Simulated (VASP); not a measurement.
# Be2Ag (Fd-3m) in VASP: notebook

One crystal, Be2Ag, is run at these levels: PBE; tasks: single point, relaxation of cell and atoms.

Everything below comes from runs of VASP 6.6.1. Logs are shortened: lines on timing, memory, paths and dates and some standing lists are left out, and cuts for length are marked.

## Step 1: The structure

Symmetry: Fd-3m, No. 227, cubic system. The conventional cell has a = 6.408 Å, b = 6.408 Å, c = 6.408 Å, α = 90.00°, β = 90.00°, γ = 90.00°. Be (site symmetry -3m) is surrounded by 6 Be at 2.27 Å. Ag (site symmetry -43m) has 12 Be at 2.66 Å and 4 Ag at 2.77 Å as nearest neighbours.

## Step 2: Single point, PBE

Contents of INCAR:

```
  ALGO = Normal
  EDIFF = 1E-6
  ENCUT = 520
  GGA = PE
  ISIF = 2
  ISMEAR = 0
  LASPH = True
  LCHARG = False
  LREAL = False
  LWAVE = False
  NBANDS = 24
  NELM = 100
  PREC = Accurate
  SIGMA = 0.1
```

Contents of KPOINTS:

```
k-points
0
Gamma
  10 10 10
```

Contents of POSCAR:

```
Be2Ag
1.0
    0.0000000000      3.2041039826      3.2041039826
    3.2041039826      0.0000000000      3.2041039826
    3.2041039826      3.2041039826      0.0000000000
Be Ag
4 2
Direct
    0.6250000000      0.6250000000      0.6250000000
    0.1250000000      0.6250000000      0.6250000000
    0.6250000000      0.6250000000      0.1250000000
    0.6250000000      0.1250000000      0.6250000000
    0.0000000000      0.0000000000      0.0000000000
    0.2500000000      0.2500000000      0.2500000000
```

Potentials or basis: VASP PAW PBE potentials, release 64 (Be, Ag).

Launch:

```sh
$ cat potpaw_PBE.64/Be/POTCAR potpaw_PBE.64/Ag/POTCAR > POTCAR
$ mpirun -np 1 vasp_std > vasp.out
```

OUTCAR:

```text
EDIFF = 1E-6
   ENCUT = 520
   GGA = PE
   ISIF = 2
   ISMEAR = 0
   LASPH = True
   LREAL = False
   NELM = 100
   PREC = Accurate

 ion  position               nearest neighbor table
   1  0.625  0.625  0.625-   2 2.27   3 2.27   4 2.27   3 2.27   4 2.27   2 2.27   6 2.66   5 2.66
                             6 2.66   5 2.66   6 2.66   5 2.66
   2  0.125  0.625  0.625-   1 2.27   3 2.27   4 2.27   1 2.27   3 2.27   4 2.27   5 2.66   6 2.66
                             6 2.66   5 2.66   5 2.66   6 2.66
   3  0.625  0.625  0.125-   1 2.27   1 2.27   2 2.27   4 2.27   4 2.27   2 2.27   6 2.66   5 2.66
                             6 2.66   5 2.66   6 2.66   5 2.66
   4  0.625  0.125  0.625-   1 2.27   3 2.27   1 2.27   2 2.27   3 2.27   2 2.27   5 2.66   6 2.66
                             6 2.66   5 2.66   6 2.66   5 2.66
   5  0.000  0.000  0.000-   1 2.66   3 2.66   1 2.66   3 2.66   2 2.66   4 2.66   2 2.66   4 2.66
                             4 2.66   1 2.66   3 2.66   2 2.66   6 2.77   6 2.77   6 2.77   6 2.77
   6  0.250  0.250  0.250-   2 2.66   4 2.66   2 2.66   4 2.66   1 2.66   3 2.66   1 2.66   3 2.66
                             1 2.66   3 2.66   2 2.66   4 2.66   5 2.77   5 2.77   5 2.77   5 2.77

  LATTYP: Found a face centered cubic cell.
 ALAT       =     6.4082079652

  Lattice vectors:

 A1 = (   0.0000000000,   3.2041039826,   3.2041039826)
 A2 = (   3.2041039826,   0.0000000000,   3.2041039826)
 A3 = (   3.2041039826,   3.2041039826,   0.0000000000)

Analysis of symmetry for initial positions (statically):
=====================================================================
 Subroutine PRICEL returns:
 Original cell was already a primitive cell.

 Routine SETGRP: Setting up the symmetry group for a
 face centered cubic supercell.

 Subroutine GETGRP returns: Found 48 space group operations
 (whereof 24 operations were pure point group operations)
 out of a pool of 48 trial point group operations.

The static configuration has the point symmetry T_d .
 The point group associated with its full space group is O_h .

Analysis of symmetry for dynamics (positions and initial velocities):
=====================================================================
 Subroutine PRICEL returns:
 Original cell was already a primitive cell.

 Routine SETGRP: Setting up the symmetry group for a
 face centered cubic supercell.

 Subroutine GETGRP returns: Found 48 space group operations
 (whereof 24 operations were pure point group operations)
 out of a pool of 48 trial point group operations.

The dynamic configuration has the point symmetry T_d .
 The point group associated with its full space group is O_h .

 Subroutine INISYM returns: Found 48 space group operations
 (whereof 24 operations are pure point group operations),
 and found     1 'primitive' translations

----------------------------------------------------------------------------------------

                                     Primitive cell

  volume of cell :      65.7885

  direct lattice vectors                    reciprocal lattice vectors
     0.000000000  3.204103983  3.204103983    -0.156049867  0.156049867  0.156049867
     3.204103983  0.000000000  3.204103983     0.156049867 -0.156049867  0.156049867
     3.204103983  3.204103983  0.000000000     0.156049867  0.156049867 -0.156049867

  length of vectors
     4.531287307  4.531287307  4.531287307     0.270286298  0.270286298  0.270286298

  position of ions in fractional coordinates (direct lattice)
     0.625000000  0.625000000  0.625000000
     0.125000000  0.625000000  0.625000000
     0.625000000  0.625000000  0.125000000
     0.625000000  0.125000000  0.625000000
     0.000000000  0.000000000  0.000000000
     0.250000000  0.250000000  0.250000000

  ion indices of the primitive-cell ions
   primitive index   ion index
                 1           1
                 2           2
                 3           3
                 4           4
                 5           5
                 6           6

----------------------------------------------------------------------------------------

 KPOINTS: k-points

Automatic generation of k-mesh.
 Grid dimensions read from file:
 generate k-points for:   10   10   10

 Generating k-lattice:

  Cartesian coordinates                     Fractional coordinates (reciprocal lattice)
    -0.015604987  0.015604987  0.015604987     0.100000000  0.000000000  0.000000000
     0.015604987 -0.015604987  0.015604987     0.000000000  0.100000000  0.000000000
     0.015604987  0.015604987 -0.015604987     0.000000000  0.000000000  0.100000000

  Length of vectors
     0.027028630  0.027028630  0.027028630

  Shift w.r.t. Gamma in fractional coordinates (k-lattice)
     0.000000000  0.000000000  0.000000000

 Subroutine IBZKPT returns following result:
 ===========================================

 Found     47 irreducible k-points:

 Following reciprocal coordinates:
            Coordinates               Weight
  0.000000  0.000000  0.000000      1.000000
  0.100000  0.000000  0.000000      8.000000
  0.200000  0.000000  0.000000      8.000000
  0.300000  0.000000  0.000000      8.000000
  0.400000  0.000000  0.000000      8.000000
  0.500000  0.000000  0.000000      4.000000
[... 16 lines left out ...]
  0.300000  0.300000  0.000000      6.000000
  0.400000  0.300000  0.000000     24.000000
 [... further k-points ...]
   k-points           NKPTS =     47   k-points in BZ     NKDIM =     47   number of bands    NBANDS=     24
   number of dos      NEDOS =    301   number of ions     NIONS =      6
   total plane-waves  NPLWV =  46656
   dimension x,y,z NGX =    36 NGY =   36 NGZ =   36
   dimension x,y,z NGXF=    72 NGYF=   72 NGZF=   72
   ions per type =               4   2
   NGX,Y,Z   is equivalent  to a cutoff of  13.21, 13.21, 13.21 a.u.
   NGXF,Y,Z  is equivalent  to a cutoff of  26.42, 26.42, 26.42 a.u.
 SYSTEM =  unknown system
   PREC   = accura    normal or accurate (medium, high low for compatibility)
   ISTART =      0    job   : 0-new  1-cont  2-samecut
   ICHARG =      2    charge: 1-file 2-atom 10-const
   ISPIN  =      1    spin polarized calculation?
   LNONCOLLINEAR =      F non collinear calculations
   LSORBIT =      F    spin-orbit coupling
   LASPH  =      T    aspherical Exc in radial PAW
   ENCUT  =  520.0 eV  38.22 Ry    6.18 a.u.   8.43  8.43  8.43*2*pi/ulx,y,z
   NELM   =    100;   NELMIN=  2; NELMDL= -5     # of ELM steps
   EDIFF  = 0.1E-05   stopping-criterion for ELM
   LREAL  =      F    real-space projection
   EDIFFG = 0.1E-04   stopping-criterion for IOM
   NSW    =      0    number of steps for IOM
   IBRION =     -1    ionic relax: 0-MD 1-quasi-New 2-CG
   NFREE  =      0    steps in history (QN), initial steepest desc. (CG)
   ISIF   =      2    stress and relaxation
   ISYM   =      2    0-nonsym 1-usesym 2-fastsym
   POTIM  = 0.5000    time-step for ionic-motion
   TEBEG  =    0.0;   TEEND  =   0.0 temperature during run
   PSTRESS=    0.0 pullay stress
   NELECT =      30.0000    total number of electrons
   NUPDOWN=      -1.0000    fix difference up-down
   EMIN   =  10.00;   EMAX   =-10.00  energy-range for DOS
   EFERMI =   0.00;   METHOD = LEGACY
   ISMEAR =     0;   SIGMA  =   0.10  broadening in eV -4-tet -1-fermi 0-gaus
   EFERMI_NEDOS =   21; number of points for ismear=-14 and -15
   IALGO  =     38    algorithm
   IMIX   =      4    mixing-type and parameters
     AMIX     =   0.40;   BMIX     =  1.00
     AMIX_MAG =   1.60;   BMIX_MAG =  1.00
  volume/ion in A,a.u.               =      10.96        73.99
  Fermi-wavevector in a.u.,A,eV,Ry     =   1.260082  2.381209 21.603405  1.587805
  Thomas-Fermi vector in A             =   2.393609
   LORBIT       =      0    0 simple, 1 ext, 2 COOP (PROOUT), +10 PAW based schemes
   GGA     = PE    functional components
   LHFCALC =     F    Hartree Fock is set to
   AEXX    =    0.0000 exact exchange contribution
   IVDW    =     0    specifies the selected vdW correction
   LEPSILON=     F    determine dielectric tensor
   LRPA    =     F    only Hartree local field effects (RPA)
 non-spin polarized calculation
 Gauss-broadening in eV      SIGMA  =   0.10
  energy-cutoff  :      520.00
  volume of cell :       65.79
 maximum number of plane-waves:      1807
 NGX is ok and might be reduce to    36
   NGX = 17   NGY = 17   NGZ = 17

 number of electron      29.9999997 magnetization

 Free energy of the ion-electron system (eV)
  ---------------------------------------------------
  ext. energy  EPLUGINS =         0.00000000
  ---------------------------------------------------
  free energy    TOTEN  =       -20.38272015 eV

  energy without entropy =      -20.37737085  energy(sigma->0) =      -20.38004550

 E-fermi :   8.0435     XC(G=0): -11.5110

 val. band max:        7.9353549572   @ k =  -0.3000   0.5000   0.2000
 cond. band min:       8.0503285817   @ k =   0.4000   0.3000   0.1000
 fundamental gap:      0.1149736245
 Fermi energy:         8.0434822477

 k-point     1 :       0.0000    0.0000    0.0000
  band No.  band energies     occupation
      1      -1.8710      2.00000
      2       1.4051      2.00000
      3       1.4051      2.00000
      4       1.8819      2.00000
      5       1.8819      2.00000
      6       1.8819      2.00000
[... 16 lines left out ...]
     23      13.4077      0.00000
     24      13.4077      0.00000

 k-point     2 :       0.1000    0.0000    0.0000
  band No.  band energies     occupation
      1      -1.7702      2.00000
      2       1.4037      2.00000
      3       1.4037      2.00000
      4       1.8401      2.00000
      5       1.9091      2.00000
      6       1.9091      2.00000
[... 16 lines left out ...]
     23      14.2828      0.00000
     24      14.2828      0.00000

 k-point     3 :       0.2000    0.0000    0.0000
  band No.  band energies     occupation
      1      -1.4740      2.00000
      2       1.4090      2.00000
      3       1.4090      2.00000
      4       1.7905      2.00000
      5       1.9377      2.00000
      6       1.9377      2.00000
[... 16 lines left out ...]
     23      15.6693      0.00000
     24      15.6693      0.00000

 k-point     4 :       0.3000    0.0000    0.0000
  band No.  band energies     occupation
      1      -1.0028      2.00000
      2       1.4322      2.00000
      3       1.4322      2.00000
      4       1.5465      2.00000
      5       1.8413      2.00000
      6       1.9031      2.00000
[... 16 lines left out ...]
     23      16.7663      0.00000
     24      16.7663      0.00000

 k-point     5 :       0.4000    0.0000    0.0000
  band No.  band energies     occupation
      1      -0.3992      2.00000
      2       0.9538      2.00000
      3       1.4690      2.00000
      4       1.4690      2.00000
      5       1.8368      2.00000
      6       1.8368      2.00000
[... 16 lines left out ...]
     23      16.0771      0.00000
     24      16.6781      0.00000

 k-point     6 :       0.5000    0.0000    0.0000
  band No.  band energies     occupation
      1       0.1909      2.00000
      2       0.3720      2.00000
      3       1.4905      2.00000
      4       1.4905      2.00000
      5       1.8020      2.00000
      6       1.8020      2.00000
[... 16 lines left out ...]
     23      15.4654      0.00000
     24      16.7366      0.00000
[... 379 lines left out ...]
 k-point    21 :      -0.3000    0.2000    0.0000
  band No.  band energies     occupation
      1      -0.3255      2.00000
      2       1.0705      2.00000
      3       1.3545      2.00000
      4       1.4148      2.00000
      5       1.9438      2.00000
      6       2.1396      2.00000
[... 16 lines left out ...]
     23      16.4403      0.00000
     24      17.1980      0.00000

 k-point    22 :      -0.2000    0.2000    0.0000
  band No.  band energies     occupation
      1      -0.8506      2.00000
      2       1.3025      2.00000
      3       1.3575      2.00000
      4       1.5075      2.00000
      5       1.8797      2.00000
      6       2.1794      2.00000
[... 16 lines left out ...]
     23      16.0609      0.00000
     24      16.7859      0.00000

 k-point    23 :       0.3000    0.3000    0.0000
  band No.  band energies     occupation
      1      -0.7184      2.00000
      2       0.8737      2.00000
      3       1.4855      2.00000
      4       1.8821      2.00000
      5       1.8965      2.00000
      6       1.8965      2.00000
[... 16 lines left out ...]
     23      16.2018      0.00000
     24      16.2386      0.00000

 k-point    24 :       0.4000    0.3000    0.0000
  band No.  band energies     occupation
      1      -0.3044      2.00000
      2       0.7734      2.00000
      3       1.3686      2.00000
      4       1.8614      2.00000
      5       1.9480      2.00000
      6       2.0171      2.00000
[... 16 lines left out ...]
     23      16.3096      0.00000
     24      16.8559      0.00000

 [... further k-points ...]

------------------------ aborting loop because EDIFF is reached ----------------------------------------

  FORCE on cell =-STRESS in cart. coord.  units (eV):
  Direction    XX          YY          ZZ          XY          YZ          ZX
  --------------------------------------------------------------------------------------
  -------------------------------------------------------------------------------------
  Total       -0.0407134     -0.0407134     -0.0407134     -0.0000000      0.0000000     -0.0000000
  in kB       -0.9915132     -0.9915132     -0.9915132     -0.0000000      0.0000000     -0.0000000
  external PRESSURE =      -0.9915132 kB  Pullay stress =       0.0000000 kB

 VOLUME and BASIS-vectors are now :
 -----------------------------------------------------------------------------
  energy-cutoff  :      520.00
  volume of cell :       65.79
      direct lattice vectors                 reciprocal lattice vectors
     0.000000000  3.204103983  3.204103983    -0.156049867  0.156049867  0.156049867
     3.204103983  0.000000000  3.204103983     0.156049867 -0.156049867  0.156049867
     3.204103983  3.204103983  0.000000000     0.156049867  0.156049867 -0.156049867

 POSITION                                       TOTAL-FORCE (eV/Angst)
 -----------------------------------------------------------------------------------
      4.00513      4.00513      4.00513        -0.000000      0.000000      0.000000
      4.00513      2.40308      2.40308        -0.000000      0.000000      0.000000
      2.40308      2.40308      4.00513        -0.000000      0.000000      0.000000
      2.40308      4.00513      2.40308        -0.000000      0.000000      0.000000
      0.00000      0.00000      0.00000         0.000000      0.000000     -0.000000
      1.60205      1.60205      1.60205         0.000000     -0.000000      0.000000
 -----------------------------------------------------------------------------------
    total drift:                                0.000000     -0.000000      0.000000

  FREE ENERGIE OF THE ION-ELECTRON SYSTEM (eV)
  ---------------------------------------------------
  free  energy   TOTEN  =       -20.3827201451 eV

  energy  without entropy=      -20.3773708471  energy(sigma->0) =      -20.38004550
```

It took 35 s on 1 thread of Intel Xeon 6975P-C (Granite Rapids), shared host; peak memory 0.24 GiB.

What came out:

| Quantity | Value |
| --- | --- |
| Free energy | -20.3827 eV |
| Pressure | -0.1 GPa |
| Band gap on the k mesh | none (metal or under the smearing width) |

## Step 3: Relaxation of cell and atoms, PBE

Contents of INCAR:

```
  PREC = Accurate
  ENCUT = 600
  EDIFF = 1E-7
  ISMEAR = 0
  SIGMA = 0.1
  LREAL = False
  LASPH = True
  NELM = 100
  ALGO = Normal
  ISIF = 3
  LWAVE = False
  LCHARG = False
  GGA = PE
  IBRION = 2
  NSW = 100
  EDIFFG = -0.005
```

Contents of KPOINTS:

```
Automatic mesh
0
Gamma
  10 10 10
```

POSCAR: that of step 2 with these lines changed.

```diff
@@ -2,5 +2,5 @@
 1.0
-    0.0000000000      3.2041039826      3.2041039826
-    3.2041039826      0.0000000000      3.2041039826
-    3.2041039826      3.2041039826      0.0000000000
+    0.0000000000      3.2034219811      3.2034219811
+    3.2034219811      0.0000000000      3.2034219811
+    3.2034219811      3.2034219811      0.0000000000
 Be Ag
```

Potentials or basis: VASP PAW PBE potentials, release 64 (Be, Ag).

Launch:

```sh
$ cat potpaw_PBE.64/Be/POTCAR potpaw_PBE.64/Ag/POTCAR > POTCAR
$ mpirun -np 1 vasp_std > vasp.out
```

Wall time 34 s (1 thread of Intel Xeon 6975P-C (Granite Rapids), shared host); peak memory 0.23 GiB.

It converged, with:

| Item | Value |
| --- | --- |
| Free energy | -20.3827 eV |
| Pressure after relaxing | 0.0 GPa |
| Band gap on the k mesh | none (metal or under the smearing width) |

Final structure:
```yaml
crystal:
  lattice:
    - [0.00000, 3.20342, 3.20342]
    - [3.20342, 0.00000, 3.20342]
    - [3.20342, 3.20342, 0.00000]
  atoms:
    - { symbol: Be, position: [0.62500, 0.62500, 0.62500] }
    - { symbol: Be, position: [0.12500, 0.62500, 0.62500] }
    - { symbol: Be, position: [0.62500, 0.62500, 0.12500] }
    - { symbol: Be, position: [0.62500, 0.12500, 0.62500] }
    - { symbol: Ag, position: [0.00000, 0.00000, 0.00000] }
    - { symbol: Ag, position: [0.25000, 0.25000, 0.25000] }
```

Levels at points of the mesh, in eV from the Fermi level:
| k point | band 13 | band 14 | band 15 | band 16 | band 17 | band 18 |
| --- | --- | --- | --- | --- | --- | --- |
| (0.00, 0.00, 0.00) | 0.37 | 0.37 | 0.37 | 2.60 | 3.19 | 3.19 |
| (0.50, 0.00, 0.00) | -2.64 | -0.83 | -0.83 | 1.72 | 1.72 | 3.41 |
| (0.50, 0.50, 0.00) | -3.33 | -3.33 | -1.62 | -1.62 | 5.49 | 5.49 |

Caveat: the relaxation stopped at its first step, so nothing moved.
